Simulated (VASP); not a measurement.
# CaMg (Pm-3m) in VASP: relaxation of the atoms with PBEsol+D4

Aim: the relaxation of the atoms of CaMg with PBEsol+D4.

All numbers are computed with VASP 6.6.1; they aren't measurements. Logs are shortened: lines on timing, memory, paths and dates and some standing lists are left out, and cuts for length are marked.

### 1 The cell of the first run

Symmetry: Pm-3m, No. 221, cubic system. Conventional cell: a = 3.966 Å, b = 3.966 Å, c = 3.966 Å, α = 90.00°, β = 90.00°, γ = 90.00°. Within 4.5 Å of Ca (site symmetry m-3m) lie 8 Mg at 3.43 Å and 6 Ca at 3.97 Å. Within 4.5 Å of Mg (site symmetry m-3m) lie 8 Ca at 3.43 Å and 6 Mg at 3.97 Å.

### 2 Relaxation of the atoms, PBEsol+D4

Input file INCAR:

```
  ALGO = Normal
  EDIFF = 1E-7
  EDIFFG = -0.001
  ENCUT = 520
  GGA = PS
  GGA_COMPAT = F
  IBRION = 2
  ISIF = 2
  ISMEAR = 0
  IVDW = 13
  LASPH = T
  LCHARG = F
  LREAL = F
  LWAVE = F
  NELM = 120
  NELMIN = 4
  NSW = 60
  PREC = Accurate
  SIGMA = 0.1
```

Input file KPOINTS:

```
k-points
0
Gamma
  3 3 3
```

Input file POSCAR:

```
CaMg
1.0
    3.9661380000      0.0000000000      0.0000000000
    0.0000000000      3.9661380000      0.0000000000
    0.0000000000      0.0000000000      3.9661380000
Ca Mg
1 1
Direct
    0.0000000000      0.0000000000      0.0000000000
    0.5000000000      0.5000000000      0.5000000000
```

Potentials or basis: VASP PAW PBE potentials, release 64 (Ca_sv, Mg).

Launch:

```bash
> cat potpaw_PBE.64/Ca_sv/POTCAR potpaw_PBE.64/Mg/POTCAR > POTCAR
> mpirun -np 1 vasp_std > vasp.out
```

OUTCAR:

```text
EDIFF = 1E-7
   EDIFFG = -0.001
   ENCUT = 520
   GGA = PS
   IBRION = 2
   ISIF = 2
   ISMEAR = 0
   IVDW = 13
   LASPH = T
   LREAL = F
   NELM = 120
   NELMIN = 4
   NSW = 60
   PREC = Accurate

 ion  position               nearest neighbor table
   1  0.000  0.000  0.000-
   2  0.500  0.500  0.500-

  LATTYP: Found a simple cubic cell.
 ALAT       =     3.9661380000

  Lattice vectors:

 A1 = (   3.9661380000,   0.0000000000,   0.0000000000)
 A2 = (   0.0000000000,   3.9661380000,   0.0000000000)
 A3 = (   0.0000000000,   0.0000000000,   3.9661380000)

Analysis of symmetry for initial positions (statically):
=====================================================================
 Subroutine PRICEL returns:
 Original cell was already a primitive cell.

 Routine SETGRP: Setting up the symmetry group for a
 simple cubic supercell.

 Subroutine GETGRP returns: Found 48 space group operations
 (whereof 48 operations were pure point group operations)
 out of a pool of 48 trial point group operations.

The static configuration has the point symmetry O_h .

Analysis of symmetry for dynamics (positions and initial velocities):
=====================================================================
 Subroutine PRICEL returns:
 Original cell was already a primitive cell.

 Routine SETGRP: Setting up the symmetry group for a
 simple cubic supercell.

 Subroutine GETGRP returns: Found 48 space group operations
 (whereof 48 operations were pure point group operations)
 out of a pool of 48 trial point group operations.

The dynamic configuration has the point symmetry O_h .

 Subroutine INISYM returns: Found 48 space group operations
 (whereof 48 operations are pure point group operations),
 and found     1 'primitive' translations

----------------------------------------------------------------------------------------

                                     Primitive cell

  volume of cell :      62.3883

  direct lattice vectors                    reciprocal lattice vectors
     3.966138000  0.000000000  0.000000000     0.252134444  0.000000000  0.000000000
     0.000000000  3.966138000  0.000000000     0.000000000  0.252134444  0.000000000
     0.000000000  0.000000000  3.966138000     0.000000000  0.000000000  0.252134444

  length of vectors
     3.966138000  3.966138000  3.966138000     0.252134444  0.252134444  0.252134444

  position of ions in fractional coordinates (direct lattice)
     0.000000000  0.000000000  0.000000000
     0.500000000  0.500000000  0.500000000

  ion indices of the primitive-cell ions
   primitive index   ion index
                 1           1
                 2           2

----------------------------------------------------------------------------------------

 KPOINTS: k-points

Automatic generation of k-mesh.
 Grid dimensions read from file:
 generate k-points for:    3    3    3

 Generating k-lattice:

  Cartesian coordinates                     Fractional coordinates (reciprocal lattice)
     0.084044815  0.000000000  0.000000000     0.333333333  0.000000000  0.000000000
     0.000000000  0.084044815  0.000000000     0.000000000  0.333333333  0.000000000
     0.000000000  0.000000000  0.084044815     0.000000000  0.000000000  0.333333333

  Length of vectors
     0.084044815  0.084044815  0.084044815

  Shift w.r.t. Gamma in fractional coordinates (k-lattice)
     0.000000000  0.000000000  0.000000000

 Subroutine IBZKPT returns following result:
 ===========================================

 Found      4 irreducible k-points:

 Following reciprocal coordinates:
            Coordinates               Weight
  0.000000  0.000000  0.000000      1.000000
  0.333333  0.000000  0.000000      6.000000
  0.333333  0.333333  0.000000     12.000000
  0.333333  0.333333  0.333333      8.000000
   k-points           NKPTS =      4   k-points in BZ     NKDIM =      4   number of bands    NBANDS=     10
   number of dos      NEDOS =    301   number of ions     NIONS =      2
   total plane-waves  NPLWV =  27000
   dimension x,y,z NGX =    30 NGY =   30 NGZ =   30
   dimension x,y,z NGXF=    60 NGYF=   60 NGZF=   60
   ions per type =               1   1
   NGX,Y,Z   is equivalent  to a cutoff of  12.57, 12.57, 12.57 a.u.
   NGXF,Y,Z  is equivalent  to a cutoff of  25.15, 25.15, 25.15 a.u.
 SYSTEM =  unknown system
   PREC   = accura    normal or accurate (medium, high low for compatibility)
   ISTART =      0    job   : 0-new  1-cont  2-samecut
   ICHARG =      2    charge: 1-file 2-atom 10-const
   ISPIN  =      1    spin polarized calculation?
   LNONCOLLINEAR =      F non collinear calculations
   LSORBIT =      F    spin-orbit coupling
   LASPH  =      T    aspherical Exc in radial PAW
   ENCUT  =  520.0 eV  38.22 Ry    6.18 a.u.   7.37  7.37  7.37*2*pi/ulx,y,z
   NELM   =    120;   NELMIN=  4; NELMDL= -5     # of ELM steps
   EDIFF  = 0.1E-06   stopping-criterion for ELM
   LREAL  =      F    real-space projection
   EDIFFG = -.1E-02   stopping-criterion for IOM
   NSW    =     60    number of steps for IOM
   IBRION =      2    ionic relax: 0-MD 1-quasi-New 2-CG
   NFREE  =      1    steps in history (QN), initial steepest desc. (CG)
   ISIF   =      2    stress and relaxation
   ISYM   =      2    0-nonsym 1-usesym 2-fastsym
   POTIM  = 0.5000    time-step for ionic-motion
   TEBEG  =    0.0;   TEEND  =   0.0 temperature during run
   PSTRESS=    0.0 pullay stress
   NELECT =      12.0000    total number of electrons
   NUPDOWN=      -1.0000    fix difference up-down
   EMIN   =  10.00;   EMAX   =-10.00  energy-range for DOS
   EFERMI =   0.00;   METHOD = LEGACY
   ISMEAR =     0;   SIGMA  =   0.10  broadening in eV -4-tet -1-fermi 0-gaus
   EFERMI_NEDOS =   21; number of points for ismear=-14 and -15
   IALGO  =     38    algorithm
   IMIX   =      4    mixing-type and parameters
     AMIX     =   0.40;   BMIX     =  1.00
     AMIX_MAG =   1.60;   BMIX_MAG =  1.00
  volume/ion in A,a.u.               =      31.19       210.51
  Fermi-wavevector in a.u.,A,eV,Ry     =   0.945005  1.785800 12.150471  0.893034
  Thomas-Fermi vector in A             =   2.072865
   LORBIT       =      0    0 simple, 1 ext, 2 COOP (PROOUT), +10 PAW based schemes
   GGA     = PS    functional components
   LHFCALC =     F    Hartree Fock is set to
   AEXX    =    0.0000 exact exchange contribution
   IVDW    =    13    specifies the selected vdW correction
   LEPSILON=     F    determine dielectric tensor
   LRPA    =     F    only Hartree local field effects (RPA)
 conjugate gradient relaxation of ions
 non-spin polarized calculation
 Gauss-broadening in eV      SIGMA  =   0.10
  energy-cutoff  :      520.00
  volume of cell :       62.39
 maximum number of plane-waves:      1743
 NGX is ok and might be reduce to    30
   NGX = 15   NGY = 15   NGZ = 15

 number of electron      11.9999995 magnetization

 Free energy of the ion-electron system (eV)
  ---------------------------------------------------
  ext. energy  EPLUGINS =         0.00000000
  ---------------------------------------------------
  free energy    TOTEN  =        -3.66420104 eV

  energy without entropy =       -3.63511432  energy(sigma->0) =       -3.64965768

 E-fermi :   2.0723     XC(G=0):  -8.2336

 val. band max:        2.0357491836   @ k =   0.3333   0.3333   0.0000
 cond. band min:       2.1965145579   @ k =   0.3333   0.3333   0.3333
 fundamental gap:      0.1607653743
 Fermi energy:         2.0722943981

 k-point     1 :       0.0000    0.0000    0.0000
  band No.  band energies     occupation
      1     -39.1233      2.00000
      2     -20.1836      2.00000
      3     -20.1836      2.00000
      4     -20.1836      2.00000
      5      -3.0351      2.00000
      6       3.1532      0.00000
      7       3.1532      0.00000
      8       5.9997      0.00000
      9       5.9997      0.00000
     10       6.0000      0.00000

 k-point     2 :       0.3333    0.0000    0.0000
  band No.  band energies     occupation
      1     -39.1202      2.00000
      2     -20.2376      2.00000
      3     -20.1789      2.00000
      4     -20.1789      2.00000
      5      -1.9157      2.00000
      6       1.0839      2.00000
      7       3.6811      0.00000
      8       4.6452      0.00000
      9       4.6452      0.00000
     10       6.1342      0.00000

 k-point     3 :       0.3333    0.3333    0.0000
  band No.  band energies     occupation
      1     -39.1172      2.00000
      2     -20.2318      2.00000
      3     -20.2305      2.00000
      4     -20.1742      2.00000
      5      -0.9382      2.00000
      6       1.7536      1.99999
      7       2.0357      1.39472
      8       3.9522      0.00000
      9       4.9137      0.00000
     10       5.2429      0.00000

 k-point     4 :       0.3333    0.3333    0.3333
  band No.  band energies     occupation
      1     -39.1142      2.00000
      2     -20.2263      2.00000
      3     -20.2247      2.00000
      4     -20.2247      2.00000
      5      -0.0611      2.00000
      6       2.1965      0.07896
      7       2.1965      0.07896
      8       3.4681      0.00000
      9       4.5630      0.00000
     10       4.5630      0.00000

------------------------ aborting loop because EDIFF is reached ----------------------------------------

  DFT-D4 for vdW energy calculation

  Edisp (eV):   -0.12351

  FORCE on cell =-STRESS in cart. coord.  units (eV):
  Direction    XX          YY          ZZ          XY          YZ          ZX
  --------------------------------------------------------------------------------------
  -------------------------------------------------------------------------------------
  Total      -0.07367    -0.07367    -0.07367     0.00000    -0.00000     0.00000
  in kB      -1.89188    -1.89188    -1.89188     0.00000    -0.00000     0.00000
  external pressure =       -1.89 kB  Pullay stress =        0.00 kB

 VOLUME and BASIS-vectors are now :
 -----------------------------------------------------------------------------
  energy-cutoff  :      520.00
  volume of cell :       62.39
      direct lattice vectors                 reciprocal lattice vectors
     3.966138000  0.000000000  0.000000000     0.252134444  0.000000000  0.000000000
     0.000000000  3.966138000  0.000000000     0.000000000  0.252134444  0.000000000
     0.000000000  0.000000000  3.966138000     0.000000000  0.000000000  0.252134444

 POSITION                                       TOTAL-FORCE (eV/Angst)
 -----------------------------------------------------------------------------------
      0.00000      0.00000      0.00000         0.000000      0.000000      0.000000
      1.98307      1.98307      1.98307         0.000000      0.000000      0.000000
 -----------------------------------------------------------------------------------
    total drift:                               -0.000000     -0.000000     -0.000000

  FREE ENERGIE OF THE ION-ELECTRON SYSTEM (eV)
  ---------------------------------------------------
  free  energy   TOTEN  =        -3.7877146285 eV

  energy  without entropy=       -3.7586279073  energy(sigma->0) =       -3.77317127

 reached required accuracy - stopping structural energy minimisation
```

It took 3.9 s on 1 thread of AMD EPYC 9R45 (Zen 5), shared host; peak memory 0.12 GiB.

What came out:

* Free energy: -3.7877 eV
* Pressure after relaxing: -0.2 GPa
* Band gap on the k mesh: zero (bands 6 and 7 overlap by 1.12 eV)
* Dispersion energy per atom: -0.062 eV

Final structure:
```yaml
crystal:
  lattice:
    - [3.96614, 0.00000, 0.00000]
    - [0.00000, 3.96614, 0.00000]
    - [0.00000, 0.00000, 3.96614]
  atoms:
    - { symbol: Ca, position: [0.00000, 0.00000, 0.00000] }
    - { symbol: Mg, position: [0.50000, 0.50000, 0.50000] }
```

Caveat: the k points lie up to 0.53 Å⁻¹ apart, too coarse for converged energies and pressures of a metal; the relaxation stopped at its first step, so nothing moved; the PAW data sets were made with another functional, which shifts forces and pressure a little.
